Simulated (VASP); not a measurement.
# MnRh (Pm-3m) in VASP: notebook

The runs below take MnRh through single point, with PBEsol.

Everything below comes from runs of VASP 6.6.1. Logs are shortened: lines on timing, memory, paths and dates and some standing lists are left out, and cuts for length are marked.

## Step 1: The cell of the first run

It takes space group Pm-3m (No. 221, cubic). Conventional cell: a = 2.857 Å, b = 2.857 Å, c = 2.857 Å, α = 90.00°, β = 90.00°, γ = 90.00°. Mn (site symmetry m-3m) has 8 Rh at 2.47 Å and 6 Mn at 2.86 Å within 3.3 Å. Within 3.3 Å of Rh (site symmetry m-3m) lie 8 Mn at 2.47 Å and 6 Rh at 2.86 Å.

## Step 2: Single point, PBEsol, collinear spin, ferromagnetic start (11.66 Å³/atom)

The input, INCAR:

```
SYSTEM = MnRh
PREC = Accurate
ENCUT = 520
EDIFF = 1E-6
ISMEAR = 0
SIGMA = 0.15
LREAL = .FALSE.
LASPH = .TRUE.
NELM = 150
ALGO = Normal
ISIF = 2
LWAVE = .FALSE.
LCHARG = .FALSE.
ISPIN = 2
MAGMOM = 2.8 0.8
LORBIT = 11
NUPDOWN = 3.6
LMAXMIX = 4
GGA = PS
NBANDS = 25
```

The input, KPOINTS:

```
Automatic mesh
0
G
  16 16 16
  0 0 0
```

The input, POSCAR:

```
MnRh
1.0
    2.8574035476      0.0000000000      0.0000000000
    0.0000000000      2.8574035476      0.0000000000
    0.0000000000      0.0000000000      2.8574035476
Mn Rh
1 1
Direct
    0.0000000000      0.0000000000      0.0000000000
    0.5000000000      0.5000000000      0.5000000000
```

Potentials or basis: VASP PAW PBE potentials, release 64 (Mn_pv, Rh_pv).

On the command line:

```sh
cat potpaw_PBE.64/Mn_pv/POTCAR potpaw_PBE.64/Rh_pv/POTCAR > POTCAR
mpirun -np 1 vasp_std > vasp.out
```

OUTCAR:

```text
SYSTEM = MnRh
   PREC = Accurate
   ENCUT = 520
   EDIFF = 1E-6
   ISMEAR = 0
   LREAL = .FALSE.
   LASPH = .TRUE.
   NELM = 150
   ISIF = 2
   ISPIN = 2
   LORBIT = 11
   NUPDOWN = 3.6
   GGA = PS

 ion  position               nearest neighbor table
   1  0.000  0.000  0.000-   2 2.47   2 2.47   2 2.47   2 2.47   2 2.47   2 2.47   2 2.47   2 2.47

   2  0.500  0.500  0.500-   1 2.47   1 2.47   1 2.47   1 2.47   1 2.47   1 2.47   1 2.47   1 2.47

  LATTYP: Found a simple cubic cell.
 ALAT       =     2.8574035476

  Lattice vectors:

 A1 = (   2.8574035476,   0.0000000000,   0.0000000000)
 A2 = (   0.0000000000,   2.8574035476,   0.0000000000)
 A3 = (   0.0000000000,   0.0000000000,   2.8574035476)

Analysis of symmetry for initial positions (statically):
=====================================================================
 Subroutine PRICEL returns:
 Original cell was already a primitive cell.

 Routine SETGRP: Setting up the symmetry group for a
 simple cubic supercell.

 Subroutine GETGRP returns: Found 48 space group operations
 (whereof 48 operations were pure point group operations)
 out of a pool of 48 trial point group operations.

The static configuration has the point symmetry O_h .

Analysis of symmetry for dynamics (positions and initial velocities):
=====================================================================
 Subroutine PRICEL returns:
 Original cell was already a primitive cell.

 Routine SETGRP: Setting up the symmetry group for a
 simple cubic supercell.

 Subroutine GETGRP returns: Found 48 space group operations
 (whereof 48 operations were pure point group operations)
 out of a pool of 48 trial point group operations.

The dynamic configuration has the point symmetry O_h .

Analysis of structural, dynamic, and magnetic symmetry:
=====================================================================
 Subroutine PRICEL returns:
 Original cell was already a primitive cell.

 Routine SETGRP: Setting up the symmetry group for a
 simple cubic supercell.

 Subroutine GETGRP returns: Found 48 space group operations
 (whereof 48 operations were pure point group operations)
 out of a pool of 48 trial point group operations.

The overall configuration has the point symmetry O_h .

 Subroutine INISYM returns: Found 48 space group operations
 (whereof 48 operations are pure point group operations),
 and found     1 'primitive' translations

----------------------------------------------------------------------------------------

                                     Primitive cell

  volume of cell :      23.3300

  direct lattice vectors                    reciprocal lattice vectors
     2.857403548  0.000000000  0.000000000     0.349968068  0.000000000  0.000000000
     0.000000000  2.857403548  0.000000000     0.000000000  0.349968068  0.000000000
     0.000000000  0.000000000  2.857403548     0.000000000  0.000000000  0.349968068

  length of vectors
     2.857403548  2.857403548  2.857403548     0.349968068  0.349968068  0.349968068

  position of ions in fractional coordinates (direct lattice)
     0.000000000  0.000000000  0.000000000
     0.500000000  0.500000000  0.500000000

  ion indices of the primitive-cell ions
   primitive index   ion index
                 1           1
                 2           2

----------------------------------------------------------------------------------------

 KPOINTS: Automatic mesh

Automatic generation of k-mesh.
 Grid dimensions read from file:
 generate k-points for:   16   16   16

 Generating k-lattice:

  Cartesian coordinates                     Fractional coordinates (reciprocal lattice)
     0.021873004  0.000000000  0.000000000     0.062500000  0.000000000  0.000000000
     0.000000000  0.021873004  0.000000000     0.000000000  0.062500000  0.000000000
     0.000000000  0.000000000  0.021873004     0.000000000  0.000000000  0.062500000

  Length of vectors
     0.021873004  0.021873004  0.021873004

  Shift w.r.t. Gamma in fractional coordinates (k-lattice)
     0.000000000  0.000000000  0.000000000

 Subroutine IBZKPT returns following result:
 ===========================================

 Found    165 irreducible k-points:

 Following reciprocal coordinates:
            Coordinates               Weight
  0.000000  0.000000  0.000000      1.000000
  0.062500  0.000000  0.000000      6.000000
  0.125000  0.000000  0.000000      6.000000
  0.187500  0.000000  0.000000      6.000000
  0.250000  0.000000  0.000000      6.000000
  0.312500  0.000000  0.000000      6.000000
[... 16 lines left out ...]
  0.437500  0.125000  0.000000     24.000000
  0.500000  0.125000  0.000000     12.000000
 [... further k-points ...]
   k-points           NKPTS =    165   k-points in BZ     NKDIM =    165   number of bands    NBANDS=     25
   number of dos      NEDOS =    301   number of ions     NIONS =      2
   total plane-waves  NPLWV =  13824
   dimension x,y,z NGX =    24 NGY =   24 NGZ =   24
   dimension x,y,z NGXF=    48 NGYF=   48 NGZF=   48
   ions per type =               1   1
   NGX,Y,Z   is equivalent  to a cutoff of  13.96, 13.96, 13.96 a.u.
   NGXF,Y,Z  is equivalent  to a cutoff of  27.93, 27.93, 27.93 a.u.
 SYSTEM =  MnRh
   PREC   = accura    normal or accurate (medium, high low for compatibility)
   ISTART =      0    job   : 0-new  1-cont  2-samecut
   ICHARG =      2    charge: 1-file 2-atom 10-const
   ISPIN  =      2    spin polarized calculation?
   LNONCOLLINEAR =      F non collinear calculations
   LSORBIT =      F    spin-orbit coupling
   LASPH  =      T    aspherical Exc in radial PAW
   ENCUT  =  520.0 eV  38.22 Ry    6.18 a.u.   5.31  5.31  5.31*2*pi/ulx,y,z
   NELM   =    150;   NELMIN=  2; NELMDL= -5     # of ELM steps
   EDIFF  = 0.1E-05   stopping-criterion for ELM
   LREAL  =      F    real-space projection
   EDIFFG = 0.1E-04   stopping-criterion for IOM
   NSW    =      0    number of steps for IOM
   IBRION =     -1    ionic relax: 0-MD 1-quasi-New 2-CG
   NFREE  =      0    steps in history (QN), initial steepest desc. (CG)
   ISIF   =      2    stress and relaxation
   ISYM   =      2    0-nonsym 1-usesym 2-fastsym
   POTIM  = 0.5000    time-step for ionic-motion
   TEBEG  =    0.0;   TEEND  =   0.0 temperature during run
   PSTRESS=    0.0 pullay stress
   NELECT =      28.0000    total number of electrons
   NUPDOWN=       3.6000    fix difference up-down
   EMIN   =  10.00;   EMAX   =-10.00  energy-range for DOS
   EFERMI =   0.00;   METHOD = LEGACY
   ISMEAR =     0;   SIGMA  =   0.15  broadening in eV -4-tet -1-fermi 0-gaus
   EFERMI_NEDOS =   21; number of points for ismear=-14 and -15
   IALGO  =     38    algorithm
   IMIX   =      4    mixing-type and parameters
     AMIX     =   0.40;   BMIX     =  1.00
     AMIX_MAG =   1.60;   BMIX_MAG =  1.00
  volume/ion in A,a.u.               =      11.66        78.72
  Fermi-wavevector in a.u.,A,eV,Ry     =   1.739760  3.287669 41.181621  3.026764
  Thomas-Fermi vector in A             =   2.812539
   LORBIT       =     11    0 simple, 1 ext, 2 COOP (PROOUT), +10 PAW based schemes
   GGA     = PS    functional components
   LHFCALC =     F    Hartree Fock is set to
   AEXX    =    0.0000 exact exchange contribution
   IVDW    =     0    specifies the selected vdW correction
   LEPSILON=     F    determine dielectric tensor
   LRPA    =     F    only Hartree local field effects (RPA)
 spin polarized calculation
 Gauss-broadening in eV      SIGMA  =   0.15
  energy-cutoff  :      520.00
  volume of cell :       23.33
 maximum number of plane-waves:       647
 NGX is ok and might be reduce to    24
   NGX = 11   NGY = 11   NGZ = 11

 number of electron      28.0000003 magnetization       3.6000002

 Free energy of the ion-electron system (eV)
  ---------------------------------------------------
  ext. energy  EPLUGINS =         0.00000000
  ---------------------------------------------------
  free energy    TOTEN  =       -17.62717181 eV

  energy without entropy =      -17.60454606  energy(sigma->0) =      -17.61585894

 E-fermi :  12.6947     XC(G=0): -14.4620

 val. band max:       12.6918758779   @ k =   0.5000   0.1250   0.0000
 cond. band min:      12.4151722651   @ k =   0.5000   0.3125   0.0625
 fundamental gap:     -0.2767036127
 Fermi energy:        12.4115518275

 spin component 1

 k-point     1 :       0.0000    0.0000    0.0000
  band No.  band energies     occupation
      1     -37.0023      1.00000
      2     -37.0023      1.00000
      3     -37.0023      1.00000
      4     -34.5335      1.00000
      5     -34.5335      1.00000
      6     -34.5335      1.00000
[... 17 lines left out ...]
     24      32.7162      0.00000
     25      32.7162      0.00000

 k-point     2 :       0.0625    0.0000    0.0000
  band No.  band energies     occupation
      1     -37.0048      1.00000
      2     -37.0007      1.00000
      3     -37.0007      1.00000
      4     -34.5437      1.00000
      5     -34.5344      1.00000
      6     -34.5344      1.00000
[... 17 lines left out ...]
     24      32.8236      0.00000
     25      32.8433      0.00000

 k-point     3 :       0.1250    0.0000    0.0000
  band No.  band energies     occupation
      1     -37.0119      1.00000
      2     -36.9961      1.00000
      3     -36.9961      1.00000
      4     -34.5726      1.00000
      5     -34.5369      1.00000
      6     -34.5369      1.00000
[... 552 lines left out ...]
 k-point    23 :       0.4375    0.1250    0.0000
  band No.  band energies     occupation
      1     -37.0727      1.00000
      2     -36.9862      1.00000
      3     -36.9600      1.00000
      4     -34.7732      1.00000
      5     -34.5768      1.00000
      6     -34.5537      1.00000
[... 17 lines left out ...]
     24      32.3725      0.00000
     25      32.4052      0.00000

 k-point    24 :       0.5000    0.1250    0.0000
  band No.  band energies     occupation
      1     -37.0750      1.00000
      2     -36.9858      1.00000
      3     -36.9585      1.00000
      4     -34.7820      1.00000
      5     -34.5774      1.00000
      6     -34.5544      1.00000
[... 17 lines left out ...]
     24      32.2405      0.00000
     25      32.4035      0.00000

 [... further k-points ...]

 spin component 2

 k-point     1 :       0.0000    0.0000    0.0000
  band No.  band energies     occupation
      1     -34.2942      1.00000
      2     -34.2942      1.00000
      3     -34.2942      1.00000
      4     -33.5950      1.00000
      5     -33.5950      1.00000
      6     -33.5950      1.00000
[... 17 lines left out ...]
     24      32.9160      0.00000
     25      32.9161      0.00000

 k-point     2 :       0.0625    0.0000    0.0000
  band No.  band energies     occupation
      1     -34.2959      1.00000
      2     -34.2881      1.00000
      3     -34.2881      1.00000
      4     -33.6067      1.00000
      5     -33.6004      1.00000
      6     -33.6004      1.00000
[... 17 lines left out ...]
     24      33.0298      0.00000
     25      33.0955      0.00000

 k-point     3 :       0.1250    0.0000    0.0000
  band No.  band energies     occupation
      1     -34.3006      1.00000
      2     -34.2701      1.00000
      3     -34.2701      1.00000
      4     -33.6403      1.00000
      5     -33.6163      1.00000
      6     -33.6163      1.00000
[... 552 lines left out ...]
 k-point    23 :       0.4375    0.1250    0.0000
  band No.  band energies     occupation
      1     -34.3678      1.00000
      2     -34.1963      1.00000
      3     -34.0760      1.00000
      4     -33.8367      1.00000
      5     -33.7899      1.00000
      6     -33.7348      1.00000
[... 17 lines left out ...]
     24      33.1182      0.00000
     25      33.1970      0.00000

 k-point    24 :       0.5000    0.1250    0.0000
  band No.  band energies     occupation
      1     -34.3638      1.00000
      2     -34.2077      1.00000
      3     -34.0630      1.00000
      4     -33.8139      1.00000
      5     -33.8021      1.00000
      6     -33.7623      1.00000
[... 17 lines left out ...]
     24      32.7180      0.00000
     25      33.1697      0.00000

 [... further k-points ...]
[... 5 lines left out ...]
  --------------------------------------------------------------------------------------
  -------------------------------------------------------------------------------------
  Total        5.1108808      5.1108808      5.1108808     -0.0000000      0.0000000      0.0000000
  in kB      350.9874596    350.9874596    350.9874596     -0.0000000      0.0000000      0.0000000
  external PRESSURE =     350.9874596 kB  Pullay stress =       0.0000000 kB

 VOLUME and BASIS-vectors are now :
 -----------------------------------------------------------------------------
  energy-cutoff  :      520.00
  volume of cell :       23.33
      direct lattice vectors                 reciprocal lattice vectors
     2.857403548  0.000000000  0.000000000     0.349968068  0.000000000  0.000000000
     0.000000000  2.857403548  0.000000000     0.000000000  0.349968068  0.000000000
     0.000000000  0.000000000  2.857403548     0.000000000  0.000000000  0.349968068

 POSITION                                       TOTAL-FORCE (eV/Angst)
 -----------------------------------------------------------------------------------
      0.00000      0.00000      0.00000         0.000000      0.000000      0.000000
      1.42870      1.42870      1.42870         0.000000      0.000000      0.000000
 -----------------------------------------------------------------------------------
    total drift:                                0.000000      0.000000     -0.000000

  FREE ENERGIE OF THE ION-ELECTRON SYSTEM (eV)
  ---------------------------------------------------
  free  energy   TOTEN  =       -17.6271718140 eV

  energy  without entropy=      -17.6045460613  energy(sigma->0) =      -17.61585894

 total charge

# of ion       s       p       d       tot
------------------------------------------
    1        0.407   6.391   5.106  11.904
    2        0.464   6.381   7.240  14.085
--------------------------------------------------
tot          0.872  12.772  12.346  25.989

 magnetization (x)

# of ion       s       p       d       tot
------------------------------------------
    1        0.011   0.013   2.940   2.964
    2       -0.011  -0.009   0.583   0.562
--------------------------------------------------
tot         -0.001   0.003   3.523   3.526
```

Run time: 2.4 min. Hardware: 1 thread of Intel Xeon 8259CL, shared host; peak memory 0.26 GiB.

What came out:

```
Free energy                                           : -17.6272 eV
Pressure                                              : 35.1 GPa
Net moment                                            : 3.60 μB per cell
Site moments                                          : Mn +2.96; Rh +0.56 μB
Valence electrons inside the program's atomic spheres : Mn 11.90; Rh 14.09
```

Caveat: the cell stands under pressure; the PAW data sets were made with another functional, which shifts forces and pressure a little; the total moment is fixed, so each spin has its own Fermi level.

## Step 3: Single point, PBEsol, collinear spin, ferromagnetic start (11.66 Å³/atom)

The input, INCAR:

```
  ALGO = Normal
  EDIFF = 1E-6
  ENCUT = 520
  GGA = PS
  ISIF = 2
  ISMEAR = 0
  ISPIN = 2
  LASPH = T
  LCHARG = F
  LMAXMIX = 4
  LORBIT = 11
  LREAL = F
  LWAVE = F
  MAGMOM = 0.7 0.2
  NBANDS = 25
  NELM = 150
  NUPDOWN = 0.9
  PREC = Accurate
  SIGMA = 0.15
```

The input, KPOINTS:

```
k-points
0
Gamma
  16 16 16
```

POSCAR is that of step 2.

Potentials or basis: VASP PAW PBE potentials, release 64 (Mn_pv, Rh_pv).

On the command line:

```sh
cat potpaw_PBE.64/Mn_pv/POTCAR potpaw_PBE.64/Rh_pv/POTCAR > POTCAR
mpirun -np 1 vasp_std > vasp.out
```

Run time: 2.3 min. Hardware: 1 thread of Intel Xeon 8259CL, shared host; peak memory 0.26 GiB.

The run converged. Its results:

```
Free energy                                           : -17.0814 eV
Pressure                                              : 18.0 GPa
Net moment                                            : 0.90 μB per cell
Site moments                                          : Mn +0.81; Rh +0.07 μB
Valence electrons inside the program's atomic spheres : Mn 11.94; Rh 14.03
```

Caveat: the cell stands under pressure; the PAW data sets were made with another functional, which shifts forces and pressure a little; the total moment is fixed, so each spin has its own Fermi level.
